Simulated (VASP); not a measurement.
Set up this calculation in VASP 6.6.1, as the native input.

```yaml
Task: single point
Functional: PBE
Potentials_or_basis: VASP PAW PBE potentials, release 64 (Y_sv, Cu, F)
Cutoff: 520 eV
k_mesh: 7 × 7 × 7
Occupations: fermi-dirac, width 0.05 eV
Spin: no spin polarisation
Further_INCAR_settings: ALGO = Normal; EDIFF = 1e-07; NBANDS = 38
```

The structure of YCuF5 lies in POSCAR:

```
YCuF5
1.0
   -2.1161470000      3.4755020000      4.0332750000
    2.1161470000     -3.4755020000      4.0332750000
    2.1161470000      3.4755020000     -4.0332750000
Y Cu F
1 1 5
Direct
    0.5000000000      0.5000000000      0.0000000000
    0.0000000000      0.0000000000      0.0000000000
    0.5000000000      0.0000000000      0.5000000000
    0.7743450000      0.7743450000      0.0000000000
    0.2256550000      0.2256550000      0.0000000000
    0.1868900000      0.5000000000      0.6868900000
    0.8131100000      0.5000000000      0.3131100000
```

The cell comes from a database or a generator and needn't be the stable form of this composition.

These files were run (other wordings do the same):

INCAR

```
PREC     = Accurate       # precision mode
ENCUT    = 520            # plane-wave cutoff, eV
EDIFF    = 1E-7           # SCF threshold, eV
ISMEAR   = -1             # smearing method
SIGMA    = 0.05           # smearing width, eV
LREAL    = F              # projectors in reciprocal space
LASPH    = T              # aspherical terms in the spheres
NELM     = 60             # most SCF steps
ALGO     = Normal         # electronic algorithm
ISIF     = 2              # what is computed and relaxed
LWAVE    = F              # write WAVECAR
LCHARG   = T              # write CHGCAR
GGA      = PE             # functional
LELF     = T              # ELF
LVHAR    = T            
NBANDS   = 38             # bands
```

KPOINTS

```
Automatic mesh
0
Gamma
  7 7 7
```

Potentials or basis: VASP PAW PBE potentials, release 64 (Y_sv, Cu, F).

Launch:

```bash
$ cat potpaw_PBE.64/Y_sv/POTCAR potpaw_PBE.64/Cu/POTCAR potpaw_PBE.64/F/POTCAR > POTCAR
$ mpirun -np 1 vasp_std > vasp.out
```

Results of the run:

| Quantity | Value |
| --- | --- |
| Pressure | -0.4 GPa |
| Largest force | 0.102 eV/Å |
| Band gap on the k mesh | none (metal or under the smearing width) |

Caveat: an odd number of electrons without spin polarisation forces a metal; a magnetic or distorted state may lie lower; the run has no spin polarisation; semilocal functionals often make such compounds metallic where correlation or magnetic order opens a gap, which also shifts bond lengths.

Wall time 7.8 min on 1 thread of Intel(R) Xeon(R) Platinum 8488C (Sapphire Rapids), on a shared host, peak memory 0.51 GiB.
